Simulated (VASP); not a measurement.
# PbBrF (P1) in VASP: single point with PBEsol

Aim: the single point of PbBrF with PBEsol.

Program: VASP 6.6.1. These are calculated values, not measurements. Logs are shortened: lines on timing, memory, paths and dates and some standing lists are left out, and cuts for length are marked.

## (1) The cell of the first run

The typed cell holds 18 atoms: a = 6.027 Å, b = 7.739 Å, c = 9.530 Å, α = 90.00°, β = 108.43°, γ = 90.00°.

## (2) Single point, PBEsol

File INCAR:

```
ALGO = Normal
EDIFF = 1E-6
ENCUT = 520
GGA = PS
GGA_COMPAT = False
ISIF = 2
ISMEAR = -1
LASPH = True
LCHARG = True
LELF = True
LREAL = False
LVHAR = True
LWAVE = False
NBANDS = 99
NELM = 120
PREC = Accurate
SIGMA = 0.1551
```

File KPOINTS:

```
Automatic mesh
0
Gamma
  2 2 2
  0.5 0.5 0.5
```

File POSCAR:

```
PbBrF
1.0
   -4.2619815977      4.2619815977      0.0000000000
    0.0000000000      0.0000000000     -7.7388613222
   -4.2619815977     -8.5239631954      0.0000000000
Pb Br F
6 6 6
Direct
    0.4998150785      0.8062642216      0.4889763800
    0.8383453216      0.8055486124      0.1725039515
    0.1522163619      0.8002258656      0.8303247176
    0.0028040165      0.1909501848      0.4954921285
    0.3273047137      0.1855721327      0.1761768126
    0.6769735941      0.1932460006      0.8373487586
    0.5140981059      0.3628451116      0.4950376450
    0.8363459387      0.3651793051      0.1689160273
    0.1562180998      0.3433395288      0.8398225687
    0.0077572680      0.6453765990      0.5077855493
    0.3253427156      0.6633713651      0.1522151887
    0.6702692792      0.6630033524      0.8332660724
    0.1691854638      0.0033692295      0.3689032040
    0.5185524502      0.0104625211      0.0048817667
    0.8658879089      0.0168509287      0.6571013043
    0.3386180740      0.0098413703      0.6791371416
    0.6681293513     -0.0135318357      0.3260898641
    0.0306840055      0.0084681709      0.0012232182
```

Potentials or basis: VASP PAW PBE potentials, release 64 (Pb_d, Br, F).

The run is started by

```
$ cat potpaw_PBE.64/Pb_d/POTCAR potpaw_PBE.64/Br/POTCAR potpaw_PBE.64/F/POTCAR > POTCAR
$ mpirun -np 1 vasp_std > vasp.out
```

OUTCAR:

```text
EDIFF = 1E-6
   ENCUT = 520
   GGA = PS
   ISIF = 2
   ISMEAR = -1
   LASPH = True
   LREAL = False
   NELM = 120
   PREC = Accurate

 ion  position               nearest neighbor table
   1  0.500  0.806  0.489-  13 2.48  17 2.53  16 2.80  15 2.80  11 3.24  10 3.26  10 3.27  12 3.30
                             7 3.43   5 4.08
   2  0.838  0.806  0.173-  17 2.47  14 2.61  13 2.73  18 2.77  11 3.20  11 3.23  12 3.26  10 3.27
                             8 3.41
   3  0.152  0.800  0.830-  18 2.56  15 2.59  16 2.64  14 2.82  11 3.10  12 3.10  10 3.15  12 3.29

   4  0.003  0.191  0.495-  13 2.31  15 2.38  16 2.62  17 2.67   7 3.23   8 3.25   9 3.33   7 3.36
                             5 4.11
   5  0.327  0.186  0.176-  18 2.44  17 2.60  14 2.65  13 2.72   7 3.20   8 3.25   9 3.28   8 3.39
                             1 4.08   4 4.11
   6  0.677  0.193  0.837-  14 2.53  16 2.55  18 2.63  15 2.71   9 3.11   8 3.28   9 3.35   7 3.36

   7  0.514  0.363  0.495-   5 3.20   4 3.23   4 3.36   6 3.36   1 3.43
   8  0.836  0.365  0.169-   4 3.25   5 3.25   6 3.28   5 3.39   2 3.41
   9  0.156  0.343  0.840-   6 3.11   5 3.28   4 3.33   6 3.35
  10  0.008  0.645  0.508-   3 3.15   1 3.26   1 3.27   2 3.27
  11  0.325  0.663  0.152-   3 3.10   2 3.20   2 3.23   1 3.24
  12  0.670  0.663  0.833-   3 3.10   2 3.26   3 3.29   1 3.30
  13  0.169  0.003  0.369-   4 2.31   1 2.48   5 2.72   2 2.73
  14  0.519  0.010  0.005-   6 2.53   2 2.61   5 2.65   3 2.82
  15  0.866  0.017  0.657-   4 2.38   3 2.59   6 2.71   1 2.80
  16  0.339  0.010  0.679-   6 2.55   4 2.62   3 2.64   1 2.80
  17  0.668  0.986  0.326-   2 2.47   1 2.53   5 2.60   4 2.67
  18  0.031  0.008  0.001-   5 2.44   3 2.56   6 2.63   2 2.77

  LATTYP: Found a base centered orthorhombic cell.
 ALAT       =     6.0273521781
 B/A-ratio  =     3.0000000000
 C/A-ratio  =     1.2839570501

  Lattice vectors:

 A1 = (   8.5239631954,   4.2619815977,   0.0000000000)
 A2 = (  -4.2619815977,  -8.5239631954,   0.0000000000)
 A3 = (   0.0000000000,   0.0000000000,  -7.7388613222)

Analysis of symmetry for initial positions (statically):
=====================================================================
 Subroutine PRICEL returns:
 Original cell was already a primitive cell.

 Routine SETGRP: Setting up the symmetry group for a
 base centered orthorhombic supercell.

 Subroutine GETGRP returns: Found  1 space group operations
 (whereof  1 operations were pure point group operations)
 out of a pool of  8 trial point group operations.

The static configuration has the point symmetry C_1 .

Analysis of symmetry for dynamics (positions and initial velocities):
=====================================================================
 Subroutine PRICEL returns:
 Original cell was already a primitive cell.

 Routine SETGRP: Setting up the symmetry group for a
 base centered orthorhombic supercell.

 Subroutine GETGRP returns: Found  1 space group operations
 (whereof  1 operations were pure point group operations)
 out of a pool of  8 trial point group operations.

The dynamic configuration has the point symmetry C_1 .

 Subroutine INISYM returns: Found  1 space group operations
 (whereof  1 operations are pure point group operations),
 and found     1 'primitive' translations

----------------------------------------------------------------------------------------

                                     Primitive cell

  volume of cell :     421.7173

  direct lattice vectors                    reciprocal lattice vectors
    -4.261981598  4.261981598  0.000000000    -0.156421761  0.078210880  0.000000000
     0.000000000  0.000000000 -7.738861322     0.000000000  0.000000000 -0.129217976
    -4.261981598 -8.523963195  0.000000000    -0.078210880 -0.078210880  0.000000000

  length of vectors
     6.027352178  7.738861322  9.530080571     0.174884845  0.129217976  0.110606888

  position of ions in fractional coordinates (direct lattice)
     0.499815078  0.806264222  0.488976380
     0.838345322  0.805548612  0.172503951
     0.152216362  0.800225866  0.830324718
     0.002804017  0.190950185  0.495492128
     0.327304714  0.185572133  0.176176813
     0.676973594  0.193246001  0.837348759
[... 10 lines left out ...]
     0.668129351  0.986468164  0.326089864
     0.030684005  0.008468171  0.001223218

  ion indices of the primitive-cell ions
   primitive index   ion index
                 1           1
                 2           2
                 3           3
                 4           4
                 5           5
                 6           6
[... 10 lines left out ...]
                17          17
                18          18

----------------------------------------------------------------------------------------

 KPOINTS: Automatic mesh

Automatic generation of k-mesh.
 Grid dimensions read from file:
 generate k-points for:    2    2    2

 Generating k-lattice:

  Cartesian coordinates                     Fractional coordinates (reciprocal lattice)
    -0.078210880  0.039105440  0.000000000     0.500000000  0.000000000  0.000000000
     0.000000000  0.000000000 -0.064608988     0.000000000  0.500000000  0.000000000
    -0.039105440 -0.039105440  0.000000000     0.000000000  0.000000000  0.500000000

  Length of vectors
     0.087442423  0.064608988  0.055303444

  Shift w.r.t. Gamma in fractional coordinates (k-lattice)
     0.500000000  0.500000000  0.500000000

 Subroutine IBZKPT returns following result:
 ===========================================

 Found      8 irreducible k-points:

 Following reciprocal coordinates:
            Coordinates               Weight
  0.250000  0.250000  0.250000      2.000000
 -0.250000  0.250000 -0.250000      2.000000
  0.250000 -0.250000  0.500000      2.000000
 -0.250000 -0.250000  0.500000      2.000000
 -0.250000  0.250000  0.250000      2.000000
  0.250000  0.250000 -0.250000      2.000000
 -0.250000 -0.250000  0.000000      2.000000
  0.250000 -0.250000  0.000000      2.000000
   k-points           NKPTS =      8   k-points in BZ     NKDIM =      8   number of bands    NBANDS=     99
   number of dos      NEDOS =    301   number of ions     NIONS =     18
   total plane-waves  NPLWV = 207360
   dimension x,y,z NGX =    48 NGY =   60 NGZ =   72
   dimension x,y,z NGXF=    96 NGYF=  120 NGZF=  144
   ions per type =               6   6   6
   NGX,Y,Z   is equivalent  to a cutoff of  13.24, 12.89, 12.56 a.u.
   NGXF,Y,Z  is equivalent  to a cutoff of  26.48, 25.78, 25.12 a.u.
 SYSTEM =  unknown system
   PREC   = accura    normal or accurate (medium, high low for compatibility)
   ISTART =      0    job   : 0-new  1-cont  2-samecut
   ICHARG =      2    charge: 1-file 2-atom 10-const
   ISPIN  =      1    spin polarized calculation?
   LNONCOLLINEAR =      F non collinear calculations
   LSORBIT =      F    spin-orbit coupling
   LASPH  =      T    aspherical Exc in radial PAW
   ENCUT  =  520.0 eV  38.22 Ry    6.18 a.u.  11.21 14.39 17.72*2*pi/ulx,y,z
   NELM   =    120;   NELMIN=  2; NELMDL= -5     # of ELM steps
   EDIFF  = 0.1E-05   stopping-criterion for ELM
   LREAL  =      F    real-space projection
   EDIFFG = 0.1E-04   stopping-criterion for IOM
   NSW    =      0    number of steps for IOM
   IBRION =     -1    ionic relax: 0-MD 1-quasi-New 2-CG
   NFREE  =      0    steps in history (QN), initial steepest desc. (CG)
   ISIF   =      2    stress and relaxation
   ISYM   =      2    0-nonsym 1-usesym 2-fastsym
   POTIM  = 0.5000    time-step for ionic-motion
   TEBEG  =    0.0;   TEEND  =   0.0 temperature during run
   PSTRESS=    0.0 pullay stress
   NELECT =     168.0000    total number of electrons
   NUPDOWN=      -1.0000    fix difference up-down
   EMIN   =  10.00;   EMAX   =-10.00  energy-range for DOS
   EFERMI =   0.00;   METHOD = LEGACY
   ISMEAR =    -1;   SIGMA  =   0.16  broadening in eV -4-tet -1-fermi 0-gaus
   EFERMI_NEDOS =   21; number of points for ismear=-14 and -15
   IALGO  =     38    algorithm
   IMIX   =      4    mixing-type and parameters
     AMIX     =   0.40;   BMIX     =  1.00
     AMIX_MAG =   1.60;   BMIX_MAG =  1.00
  volume/ion in A,a.u.               =      23.43       158.10
  Fermi-wavevector in a.u.,A,eV,Ry     =   1.204585  2.276336 19.742393  1.451025
  Thomas-Fermi vector in A             =   2.340306
   LORBIT       =      0    0 simple, 1 ext, 2 COOP (PROOUT), +10 PAW based schemes
   GGA     = PS    functional components
   LHFCALC =     F    Hartree Fock is set to
   AEXX    =    0.0000 exact exchange contribution
   IVDW    =     0    specifies the selected vdW correction
   LEPSILON=     F    determine dielectric tensor
   LRPA    =     F    only Hartree local field effects (RPA)
 non-spin polarized calculation
  energy-cutoff  :      520.00
  volume of cell :      421.72
 maximum number of plane-waves:     11356
 NGX is ok and might be reduce to    48
   NGX = 23   NGY = 29   NGZ = 35

 number of electron     167.9999999 magnetization

 Free energy of the ion-electron system (eV)
  ---------------------------------------------------
  ext. energy  EPLUGINS =         0.00000000
  ---------------------------------------------------
  free energy    TOTEN  =       -75.79886545 eV

  energy without entropy =      -75.79866878  energy(sigma->0) =      -75.79876711

 E-fermi :   3.8462     XC(G=0):  -9.5416

 val. band max:        2.0925617306   @ k =   0.2500   0.2500   0.2500
 cond. band min:       5.4678203761   @ k =   0.2500  -0.2500   0.0000
 fundamental gap:      3.3752586455
 Fermi energy:         3.8461757209

 k-point     1 :       0.2500    0.2500    0.2500
  band No.  band energies     occupation
      1     -19.9056      2.00000
      2     -19.6171      2.00000
      3     -19.3834      2.00000
      4     -19.1573      2.00000
      5     -18.8016      2.00000
      6     -18.6370      2.00000
[... 88 lines left out ...]
     95       7.3313      0.00000
     96       7.4009      0.00000

 k-point     2 :      -0.2500    0.2500   -0.2500
  band No.  band energies     occupation
      1     -19.9056      2.00000
      2     -19.6171      2.00000
      3     -19.3834      2.00000
      4     -19.1573      2.00000
      5     -18.8016      2.00000
      6     -18.6370      2.00000
[... 682 lines left out ...]
     95       7.4190      0.00000
     96       7.6155      0.00000
 [bands above 96 left out]

------------------------ aborting loop because EDIFF is reached ----------------------------------------

  FORCE on cell =-STRESS in cart. coord.  units (eV):
  Direction    XX          YY          ZZ          XY          YZ          ZX
  --------------------------------------------------------------------------------------
  -------------------------------------------------------------------------------------
  Total       -9.3744814     -9.1882920     -7.3749171      0.3067312      0.2945394      0.1294920
  in kB      -35.6152811    -34.9079153    -28.0185895      1.1653250      1.1190062      0.4919627
  external PRESSURE =     -32.8472619 kB  Pullay stress =       0.0000000 kB

 VOLUME and BASIS-vectors are now :
 -----------------------------------------------------------------------------
  energy-cutoff  :      520.00
  volume of cell :      421.72
      direct lattice vectors                 reciprocal lattice vectors
    -4.261981598  4.261981598  0.000000000    -0.156421761  0.078210880  0.000000000
     0.000000000  0.000000000 -7.738861322     0.000000000  0.000000000 -0.129217976
    -4.261981598 -8.523963195  0.000000000    -0.078210880 -0.078210880  0.000000000

 POSITION                                       TOTAL-FORCE (eV/Angst)
 -----------------------------------------------------------------------------------
     -4.21421     -2.03781     -6.23957        -0.290345     -0.358363      0.028680
     -4.30822      2.10259     -6.23403         0.458809      0.028455     -0.030540
     -4.18757     -6.42891     -6.19284        -0.111255      0.393327     -0.431991
     -2.12373     -4.21161     -1.47774        -0.432901     -0.575263     -0.333692
     -2.14583     -0.10676     -1.43612         0.082954      0.612898     -0.073143
     -6.45401     -4.25228     -1.49550         0.267629     -0.198356      0.254221
[... 10 lines left out ...]
     -4.23734      0.06798     -7.63414        -0.015221     -0.217762     -0.190737
     -0.13599      0.12035     -0.06553         0.210463     -0.374629      0.120354
 -----------------------------------------------------------------------------------
    total drift:                               -0.000110     -0.000794      0.000416

  FREE ENERGIE OF THE ION-ELECTRON SYSTEM (eV)
  ---------------------------------------------------
  free  energy   TOTEN  =       -75.7988654514 eV

  energy  without entropy=      -75.7986687758  energy(sigma->0) =      -75.79876711
```

Wall time 6.1 min (1 thread of Intel Xeon Platinum 8488C (Sapphire Rapids), shared host); peak memory 0.62 GiB.

Results:

```
Free energy            : -75.7989 eV
Pressure               : -3.3 GPa
Largest force          : 1.036 eV/Å
Band gap on the k mesh : 3.38 eV (least direct gap 3.41 eV)
```

Forces on the atoms (eV/Å):
```
Pb  -0.290 -0.358  0.029
Pb   0.459  0.028 -0.031
Pb  -0.111  0.393 -0.432
Pb  -0.433 -0.575 -0.334
Pb   0.083  0.613 -0.073
Pb   0.268 -0.198  0.254
Br   0.102 -0.132  0.185
Br   0.062  0.069  0.256
Br  -0.278  0.110 -0.161
Br   0.079  0.165 -0.255
Br  -0.380 -0.219 -0.086
Br   0.029 -0.013 -0.159
F    0.265  0.933  0.364
F   -0.255 -0.036  0.060
F    0.291 -0.491  0.413
F   -0.086  0.304  0.040
F   -0.015 -0.218 -0.191
F    0.210 -0.375  0.120
```

Caveat: the k points lie up to 0.55 Å⁻¹ apart; the atoms stand as in a frame of molecular dynamics; the PAW data sets were made with another functional, which shifts forces and pressure a little; spin-orbit coupling is left out, which moves the levels of the heavy elements; a shifted mesh leaves out Γ, where band edges can lie. A k mesh can miss the band edges.
